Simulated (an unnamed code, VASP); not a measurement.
**CaF2 (Fluorite) in two plane-wave programs**

Wanted: the spread between two codes on one cell, functional and k mesh. The cell comes out of the VASP series on this material, whose earlier steps may have relaxed, scaled or displaced it; both programs get it as it stands.

Program: the unnamed code. Level of theory: plane waves, with VASP 6.6.1 beside it; relaxation of cell and atoms at PBEsol. Results are calculated unless marked as measured.

### 1. Set-up

The structure is cubic, space group Fm-3m (No. 225). The conventional cell has a = 5.427 Å, b = 5.427 Å, c = 5.427 Å, α = 90.00°, β = 90.00°, γ = 90.00°. Nearest to Ca lie 8 F at 2.35 Å. F has 4 Ca at 2.35 Å nearest. Farther neighbours and most contacts between anions are not listed.

### 2. VASP: relaxation of cell and atoms, PBEsol

The relaxed volume is the usual yardstick between codes: its relative difference is about their pressure difference at one cell divided by the bulk modulus.

Lines of VASP's logs that name or quote its potential files are left out.

Input file INCAR:

```
SYSTEM = CaF2
PREC = Accurate
ENCUT = 520
EDIFF = 1E-06
NELM = 100
ISMEAR = 0
SIGMA = 0.03
LREAL = .FALSE.
ALGO = Normal
GGA = PS
NBANDS = 18
LORBIT = 11
LWAVE = .FALSE.
LCHARG = .FALSE.
KPAR = 8
IBRION = 2
NSW = 50
ISIF = 3
EDIFFG = -0.006
```

Input file POSCAR:

```
CaF2
1.0
    0.0000000000      2.7136997625      2.7136997625
    2.7136997625      0.0000000000      2.7136997625
    2.7136997625      2.7136997625      0.0000000000
Ca F
1 2
Direct
    0.0000000000      0.0000000000      0.0000000000
    0.7500000000      0.7500000000      0.7500000000
    0.2500000000      0.2500000000      0.2500000000
```

Input file KPOINTS:

```
Automatic mesh
0
Gamma
8 8 8
0 0 0
```

The projector-augmented-wave data sets are Ca_sv and F (PBE family, release 64).

Run with:

```console
> mpirun -np 8 vasp_std
```

Numbers of over 12 decimals in the logs are rounded to 6 here.

The program printed:

```text
[banner, memory and clock lines left out]
running    8 mpi-ranks, on    1 nodes
 distrk:  each k-point on    1 cores,    8 groups
 distr:  one band on    1 cores,    1 groups

 POSCAR found type information on POSCAR CaF
 POSCAR found :  2 types and       3 ions
|                                                                             |
|           W    W    AA    RRRRR   N    N  II  N    N   GGGG   !!!           |
|           W    W   A  A   R    R  NN   N  II  NN   N  G    G  !!!           |
|           W    W  A    A  R    R  N N  N  II  N N  N  G       !!!           |
|           W WW W  AAAAAA  RRRRR   N  N N  II  N  N N  G  GGG   !            |
|           WW  WW  A    A  R   R   N   NN  II  N   NN  G    G                |
|           W    W  A    A  R    R  N    N  II  N    N   GGGG   !!!           |
|                                                                             |
|     For optimal performance we recommend to set                             |
|       NCORE = 2 up to number-of-cores-per-socket                            |
|     NCORE specifies how many cores store one orbital (NPAR=cpu/NCORE).      |
|     This setting can greatly improve the performance of VASP for DFT.       |
|     The default, NCORE=1 might be grossly inefficient on modern             |
|     multi-core architectures or massively parallel machines. Do your        |
|     Unfortunately you need to use the default for GW and RPA                |
|     calculations (for HF NCORE is supported but not extensively tested      |
|     yet).                                                                   |
|                                                                             |

|                                                                             |
|               ----> ADVICE to this user running VASP <----                  |
|                                                                             |
|     You enforced a specific xc type in the INCAR file but a different       |
|     [... a line on the potential file left out ...]
|     I HOPE YOU KNOW WHAT YOU ARE DOING!                                     |
|                                                                             |

 LDA part: xc-table for (Slater+PW92), standard interpolation
 POSCAR, INCAR and KPOINTS ok, starting setup
 FFT: planning ... GRIDC
 FFT: planning ... GRID_SOFT
 FFT: planning ... GRID
 WAVECAR not read
 entering main loop
       N       E                     dE             d eps       ncg     rms          rms(c)
DAV:   1     0.219402879797E+03    0.21940E+03   -0.13527E+04  1044   0.135E+03
DAV:   2    -0.790243799834E+01   -0.22731E+03   -0.22053E+03  1284   0.364E+02
DAV:   3    -0.186012850478E+02   -0.10699E+02   -0.10669E+02  1144   0.846E+01
DAV:   4    -0.189804939331E+02   -0.37921E+00   -0.37888E+00  1690   0.125E+01
DAV:   5    -0.189839482082E+02   -0.34543E-02   -0.34540E-02  1172   0.132E+00    0.738E+00
DAV:   6    -0.178992907483E+02    0.10847E+01   -0.48225E+00  1094   0.155E+01    0.303E+00
DAV:   7    -0.178875250852E+02    0.11766E-01   -0.13356E-01  1258   0.343E+00    0.165E+00
DAV:   8    -0.178965715817E+02   -0.90465E-02   -0.31638E-02  1290   0.201E+00    0.176E-01
DAV:   9    -0.178996582538E+02   -0.30867E-02   -0.71383E-03  1290   0.595E-01    0.137E-01
DAV:  10    -0.179003303646E+02   -0.67211E-03   -0.14279E-03  1108   0.309E-01    0.151E-02
DAV:  11    -0.179003397535E+02   -0.93889E-05   -0.45425E-05  1444   0.557E-02    0.713E-03
DAV:  12    -0.179003456788E+02   -0.59253E-05   -0.12810E-05  1218   0.266E-02    0.418E-03
DAV:  13    -0.179003454160E+02    0.26278E-06   -0.23407E-06  1142   0.122E-02
   1 F= -.17900345E+02 E0= -.17900345E+02  d E =-.179003E+02
 curvature:   0.00 expect dE= 0.000E+00 dE for cont linesearch  0.000E+00
 trial: gam= 0.00000 g(F)=  0.215E-47 g(S)=  0.847E-08 ort = 0.000E+00 (trialstep = 0.100E+01)
 search vector abs. value=  0.857E-08
 reached required accuracy - stopping structural energy minimisation
```

Parts of OUTCAR (step 2):

```text
ion  position               nearest neighbor table
   1  0.000  0.000  0.000-   2 2.35   3 2.35   2 2.35   2 2.35   2 2.35   3 2.35   3 2.35   3 2.35

  LATTYP: Found a face centered cubic cell.
 ALAT       =     5.4273995250

 Subroutine GETGRP returns: Found 48 space group operations
 (whereof 48 operations were pure point group operations)

The static configuration has the point symmetry O_h .

 Found     29 irreducible k-points:

   k-points           NKPTS =     29   k-points in BZ     NKDIM =     29   number of bands    NBANDS=     18

   dimension x,y,z NGX =    30 NGY =   30 NGZ =   30
   dimension x,y,z NGXF=    60 NGYF=   60 NGZF=   60

   ENCUT  =  520.0 eV  38.22 Ry    6.18 a.u.   7.14  7.14  7.14*2*pi/ulx,y,z

   NELECT =      24.0000    total number of electrons

 k-points in reciprocal lattice and weights: Automatic mesh
   0.00000000  0.00000000  0.00000000       0.002
   0.12500000  0.00000000  0.00000000       0.016
   0.25000000  0.00000000  0.00000000       0.016
   0.37500000  0.00000000  0.00000000       0.016
   0.50000000  0.00000000  0.00000000       0.008
   0.12500000  0.12500000  0.00000000       0.012
   0.25000000  0.12500000  0.00000000       0.047
   0.37500000  0.12500000  0.00000000       0.047
   0.50000000  0.12500000  0.00000000       0.047
[...]
-0.37500000  0.50000000  0.12500000       0.023
  -0.25000000  0.50000000  0.25000000       0.012

 average (electrostatic) potential at core
       1 -45.4485       2 -76.6891       3 -76.6891

 E-fermi :  -0.7285

 k-point     1 :       0.0000    0.0000    0.0000
  band No.  band energies     occupation
    ...
      8      -3.1875      2.00000
      9      -3.1875      2.00000
     10      -1.2424      2.00000
     11      -1.2424      2.00000
     12      -1.2424      2.00000
     13       6.2214      0.00000
     14       8.2106      0.00000
     15       8.2106      0.00000
     16      10.3942      0.00000
     17      10.3942      0.00000
    ...

 k-point     2 :       0.1250    0.0000    0.0000
  band No.  band energies     occupation
    ...
      8      -3.1137      2.00000
      9      -3.0511      2.00000
     10      -1.4326      2.00000
     11      -1.3172      2.00000
     12      -1.3172      2.00000
     13       6.6292      0.00000
     14       8.2465      0.00000
     15       8.2465      0.00000
     16      10.2370      0.00000
     17      10.3512      0.00000
    ...

 k-point     3 :       0.2500    0.0000    0.0000
  band No.  band energies     occupation
    ...
      8      -2.9206      2.00000
      9      -2.7285      2.00000
     10      -1.8295      2.00000
     11      -1.5065      2.00000
     12      -1.5065      2.00000
     13       7.5474      0.00000
     14       8.3315      0.00000
     15       8.3315      0.00000
     16       9.9795      0.00000
     17      10.2477      0.00000
    ...

  Total       -0.0004189     -0.0004189     -0.0004189     -0.0000000      0.0000000      0.0000000
  in kB       -0.0167932     -0.0167932     -0.0167932     -0.0000000      0.0000000      0.0000000
  external PRESSURE =      -0.0167932 kB  Pullay stress =       0.0000000 kB

  energy-cutoff  :      520.00
  volume of cell :       39.97
      direct lattice vectors                 reciprocal lattice vectors
     0.000000000  2.713699763  2.713699763    -0.184250302  0.184250302  0.184250302
     2.713699763  0.000000000  2.713699763     0.184250302 -0.184250302  0.184250302
     2.713699763  2.713699763  0.000000000     0.184250302  0.184250302 -0.184250302

 POSITION                                       TOTAL-FORCE (eV/Angst)
 -----------------------------------------------------------------------------------
      0.00000      0.00000      0.00000        -0.000000     -0.000000     -0.000000
      4.07055      4.07055      4.07055         0.000000     -0.000000      0.000000
      1.35685      1.35685      1.35685        -0.000000      0.000000     -0.000000
 -----------------------------------------------------------------------------------
    total drift:                                0.000000     -0.000000      0.000000

  FREE ENERGIE OF THE ION-ELECTRON SYSTEM (eV)
  ---------------------------------------------------
  free  energy   TOTEN  =       -17.9003454160 eV

  energy  without entropy=      -17.9003454160  energy(sigma->0) =      -17.90034542

 reached required accuracy - stopping structural energy minimisation

 total charge
# of ion       s       p       d       tot
------------------------------------------
    1        2.023   5.870   0.229   8.121
    2        1.731   4.378   0.000   6.109
    3        1.731   4.378   0.000   6.109
--------------------------------------------------
tot          5.485  14.626   0.229  20.340

[... 3 further parts left out ...]
```

### 3. The unnamed code: relaxation of cell and atoms, PBEsol

The unnamed code runs on its default PAW (the set named soft_2) files.

The same cell, functional, mesh and smearing now go to the unnamed code, which takes its cutoff from its data sets.

Input file input.yaml:

```yaml
crystal:
  lattice:
    - [0.0, 2.7136997625, 2.7136997625]
    - [2.7136997625, 0.0, 2.7136997625]
    - [2.7136997625, 2.7136997625, 0.0]
  atoms:
    - { symbol: Ca, position: [0.0, 0.0, 0.0] }
    - { symbol: F, position: [0.75, 0.75, 0.75] }
    - { symbol: F, position: [0.25, 0.25, 0.25] }
hamiltonian:
  xc: pbesol
  pseudopotentials: { kind: paw }
kpoints:
  mp_grid: { grid: [8, 8, 8] }
scf:
  occupations: { method: gaussian, width: 0.03 }
relax:
  f_tol: 0.01
  max_steps: 60
  cell: { stress_tol: 0.05 }
output:
  forces: true
  stress: true
  write_density: true
  write_potential: true
  elf: true
  volumetric_format: npy
```

Run with:

```console
> dft run input.yaml --threads 4 --pin off --max-ram 9216MiB --backend cpu --events-out ev --progress --plain --runs-dir out
```

The program printed:

```text
Engine: dft, aarch64-unknown-linux-gnu
Pseudopotentials: kind: paw
Pseudopotential: Ca, paw, valence charge 10, recommended cutoff 420 eV (normal), Ca.paw
Pseudopotential: F, paw, valence charge 7, recommended cutoff 420 eV (normal), F.paw
Functional definition: PBEsol
  exchange = pbesol_x
  correlation = pbesol_c
Crystal: 3 atoms, lattice volume = 39.968 Å³
Basis set: ecut = 420 eV, 749 PW (Γ), exchange–correlation on 54×54×54 points (8 copies of the dense FFT grid, shifted against one another)
Bands: 16, of which v1, the nominal top of the filled ones, is band 12 counted from 1 (11 counted from 0)
Symmetry: 48 space group operations
Space group: Fm-3m (ITA 225), of the structure as read, at distance tolerance 3.4e-5 Å
k-points: 29 of 512
Non-local potential: Ca, projectors of the file, l = 0: 3, l = 1: 2, l = 2: 2
Non-local potential: F, projectors of the file, l = 0: 2, l = 1: 2, l = 2: 1
PAW form: soft (Blöchl's): semilocal exchange-correlation on the pseudo side does not see the compensation charge
PAW frozen core: Ca, regenerated for the run's functional, and the local potential with it (the file was generated under x = pbe(κ = 0.804, μ = 0.219515), c = pbe(β = 0.066725))
PAW frozen core: F, regenerated for the run's functional, and the local potential with it (the file was generated under x = pbe(κ = 0.804, μ = 0.219515), c = pbe(β = 0.066725))
PAW one-centre angular grid: Ca, 110 points (default); XC on 64 Gauss nodes
PAW one-centre angular grid: F, 110 points (default); XC on 64 Gauss nodes
Initial density: superposition of atomic densities (neutral atoms: chi_scale 0, normalization atom), corrected by the library's trained network
Initial wavefunctions: pseudopotential atomic-orbital guess
Functional: x = pbesol(κ = 0.804, μ = 0.123457), c = pbesol(β = 0.046)
SCF iter   1: F=—  HF=-3400.902354 eV  |F-HF|=—  |Δ(HF+E_count)|=         —  Δρ=1.36e-2  dr2=4.61e-2  ethr=1.77e-3  ⟨swp⟩=6.8  Hψ=2904  notcnv=0
preconditioner: auto → none  [insulator: Δε(μ)=7.061 eV  Ē_g=18.313 eV  σ=0.030 eV  W_gap=1.00  n_scr=14 (ndim 8)  ℏωp=27.5 eV  f_vac=0.112  D(μ)=0.00/eV (n_scr^D=0)  ε∞_Penn≈3.3]
SCF iter   2: F=—  HF=-3400.889561 eV  |F-HF|=—  |Δ(HF+E_count)|=   1.28e-2  Δρ=5.79e-3  dr2=7.25e-3  ethr=1.92e-4  ⟨swp⟩=2.0  Hψ=1126  notcnv=0
SCF iter   3: F=—  HF=-3400.887355 eV  |F-HF|=—  |Δ(HF+E_count)|=   2.21e-3  Δρ=7.83e-4  dr2=1.70e-4  ethr=3.02e-5  ⟨swp⟩=2.0  Hψ=792  notcnv=0
SCF iter   4: F=—  HF=-3400.887378 eV  |F-HF|=—  |Δ(HF+E_count)|=   2.32e-5  Δρ=2.71e-4  dr2=8.43e-6  ethr=7.10e-7  ⟨swp⟩=2.9  Hψ=809  notcnv=0
SCF iter   5: F=—  HF=-3400.887256 eV  |F-HF|=—  |Δ(HF+E_count)|=   1.22e-4  Δρ=4.21e-5  dr2=5.29e-7  ethr=3.51e-8  ⟨swp⟩=2.9  Hψ=802  notcnv=0
SCF iter   6: F=-3400.887256 eV  HF=-3400.887256 eV  |F-HF|=4.25e-9  |Δ(HF+E_count)|=   7.81e-8  Δρ=5.57e-6  dr2=7.66e-9  ethr=4.17e-10  ⟨swp⟩=7.9  Hψ=2752  notcnv=0
SCF 1 converged in 6 iterations: F = -3400.887256 eV  dr2 = 7.66e-9
  greatest PAW one-centre occupation: 0.996 electrons in one spin orbital (limit 2), on the Ca atom at site 0 (counted from 0), in its partial waves of l = 0
relax step   1: F+E_penalty+E_count = -3400.88725640 eV  Δ(F+E_penalty+E_count) = +0.000e0 eV  max|allowed force component| = 3.277e-18 eV/Å  Δτ_max = 0.0000 Å  P = -0.325 GPa  Ω = 39.968 Å³  (6 SCF iters, dr2 threshold 1.00e-7 eV, accepted)
[...]
relax step   2: F+E_penalty+E_count = -3400.88787014 eV  Δ(F+E_penalty+E_count) = -6.137e-4 eV  max|allowed force component| = 2.698e-17 eV/Å  Δτ_max = 0.0000 Å  P = -0.043 GPa  Ω = 39.848 Å³  energy of the carried Pulay correction = +4.755e-4 eV  (4 SCF iters, dr2 threshold 2.64e-7 eV, accepted)
[...]
relax step   3: F+E_penalty+E_count = -3400.88735679 eV  Δ(F+E_penalty+E_count) = +5.134e-4 eV  max|allowed force component| = 3.084e-17 eV/Å  Δτ_max = 0.0000 Å  P = -0.069 GPa  Ω = 39.848 Å³  stress off target by 6.86e-2 GPa  SCF on the basis re-selected at this cell (its energy is not comparable with the rows above)  (5 SCF iters)
[...]
relax step   4: F+E_penalty+E_count = -3400.88747858 eV  Δ(F+E_penalty+E_count) = -1.218e-4 eV  max|allowed force component| = 3.238e-17 eV/Å  Δτ_max = 0.0000 Å  P = -0.003 GPa  Ω = 39.819 Å³  energy of the carried Pulay correction = +1.153e-4 eV  (4 SCF iters, dr2 threshold 1.18e-8 eV, accepted)
[...]
relax step   5: F+E_penalty+E_count = -3400.88736126 eV  Δ(F+E_penalty+E_count) = +1.173e-4 eV  max|allowed force component| = 3.315e-17 eV/Å  Δτ_max = 0.0000 Å  P = -0.006 GPa  Ω = 39.819 Å³  stress off target by 5.95e-3 GPa  SCF on the basis re-selected at this cell (its energy is not comparable with the rows above)  (5 SCF iters)
basis re-selected at this cell: Δ(F+E_penalty+E_count) = +1.173e-4 eV, ΔP = -0.003 GPa vs the last step (what re-selecting the basis moved, of the pressure what is left beyond the Pulay correction that the steps carried, after the strain that the cell walked since its last selection, with what the two solves' SCF thresholds leave and, on support functions, any second-order correction that the steps lacked; it is no m [...]
SCF converged after 5 iterations
Free energy (F): -3400.887361 eV
Harris-Foulkes:  -3400.887361 eV  (|F-HF|=5.46e-12)
Internal energy: -3400.887361 eV  (E = F + TS)
E sigma→0 (E₀):  -3400.887361 eV
Fermi energy:    7.056458 eV
--- Per-component energies (eV) ---
  E_band       = -182.176486
  E_kinetic    = 692.656535
  E_local      = -1766.848205  (includes V_loc(G=0)·N_el)
  E_nonlocal   = 211.946268
  E_hartree    = 626.070596
  E_xc         = -294.797191
  E_vxc        = -375.420620  (∫ρ·V_xc dr)
  E_paw        = -1224.272355  (= ΣΔE_a)
  E_vpaw       = -196.655628  (= ΣTr[D̂ρ^β])
  E_aug_tail   = 0.004048  (compensation charges beyond the density's cutoff)
  E_ewald      = -1645.850737
  E_core_change = 0.203680  (= ΣΔE_core)
  E_smearing   = -0.000000  (= −TS)
  E_closure    = -0.000000  (closes the sum)
  Σ components = -3400.887361   (vs F -3400.887361, Δ=0.00e0)
--- Forces (eV/Å), atoms counted from 1 ---
  atom   1  Ca     0.00000000    -0.00000000     0.00000000
  atom   2  F      0.00000000    -0.00000000    -0.00000000
  atom   3  F     -0.00000000     0.00000000     0.00000000
  max |Σ_I F_I| component: 4.63e-18 eV/Å
--- Stress (GPa, compression-positive) ---
       -0.005954      -0.000000      -0.000000
       -0.000000      -0.005954      -0.000000
       -0.000000      -0.000000      -0.005954
  P = ⅓ Tr σ = -0.0060 GPa (-0.060 kbar)
--- Band table (eV; the first three rows and the last of 29) ---
  k-point 0: bands = [... 8 lower, 1.2227, 3.1720, 3.1720, 3.1720, 10.6800, 12.6486, 12.6486, 14.8416]
  k-point 1: bands = [... 8 lower, 1.3579, 2.9817, 3.0969, 3.0969, 11.0877, 12.6847, 12.6847, 14.6830]
  k-point 2: bands = [... 8 lower, 1.6810, 2.5850, 2.9070, 2.9070, 12.0040, 12.7699, 12.7699, 14.4264]
  k-point 28: bands = [... 8 lower, 2.3542, 2.3542, 3.1395, 3.3385, 11.8619, 13.2732, 13.4711, 13.4711]
--- Relaxed structure (3 steps of the walk, 3 accepted, 2 SCFs on fresh bases) ---
  F+E_penalty+E_count = -3400.88736126 eV   max|allowed force component| = 3.315e-17 eV/Å   (the final SCF, on the basis selected at the relaxed cell)
  cell:  # Å, volume = 39.8193 Å³
    - [0, 2.710324, 2.710324]
    - [2.710324, 0, 2.710324]
    - [2.710324, 2.710324, 0]
  atoms:
    - { symbol: Ca, position: [0, 0, 0] }
    - { symbol: F, position: [0.750000, 0.750000, 0.750000] }
    - { symbol: F, position: [0.250000, 0.250000, 0.250000] }
```

The job ended after 2.1 s (4 threads of Arm Neoverse V1, shared host; peak memory 0.31 GiB).

### 4. Side by side

Known differences besides the PAW data sets themselves: both relaxations stop at a tolerance, which leaves soft axes loose, and VASP keeps its plane-wave basis; the cutoff is 420 eV in the unnamed code and 520 eV in VASP; the unnamed code makes its cores anew for this functional, VASP keeps those of its PBE data sets; VASP leaves aspherical gradient terms in its spheres out (LASPH is not set), the unnamed code keeps them; the unnamed code adds a Pulay correction to the stress that steers its cell, VASP none. Total energies have different zeros and are not compared.

Compared:

```
                                         quantity  unnamed  VASP  difference
                                      volume (Å³)   39.82  39.97     -0.37 %
edge a after relaxation, in the typed setting (Å)   3.833  3.838     -0.13 %
```

The walks stopped with -0.01 GPa left in the unnamed code and 0.00 GPa in VASP; each walk ends within a tolerance, so the volume difference is uncertain by about these residues over the bulk modulus, most in soft cells.

### 5. Results

| Property | Result |
| --- | --- |
| difference in volume (relaxation of cell and atoms, PBEsol) | -0.37 % |

The difference in volume is -0.37 % (relaxation of cell and atoms, PBEsol), within the 1.2 % picked in this series as the mark of a large difference, as far as the stopping tolerances let one tell. How closely two codes agree says nothing of how well the functional describes the real material.

[Lines on the potential files, build, host, timing and source positions are cut from VASP's logs without a mark.]

[Logs are printed without paths, hosts, clocks, repeated set-up lines and the standing remarks that a program may print on its own settings, such as how far it seeks lower states.]

[Hosts, paths, dates, database ids (printed as entryN), source tags and the programs' standing remarks are cut or masked in the printed files.]
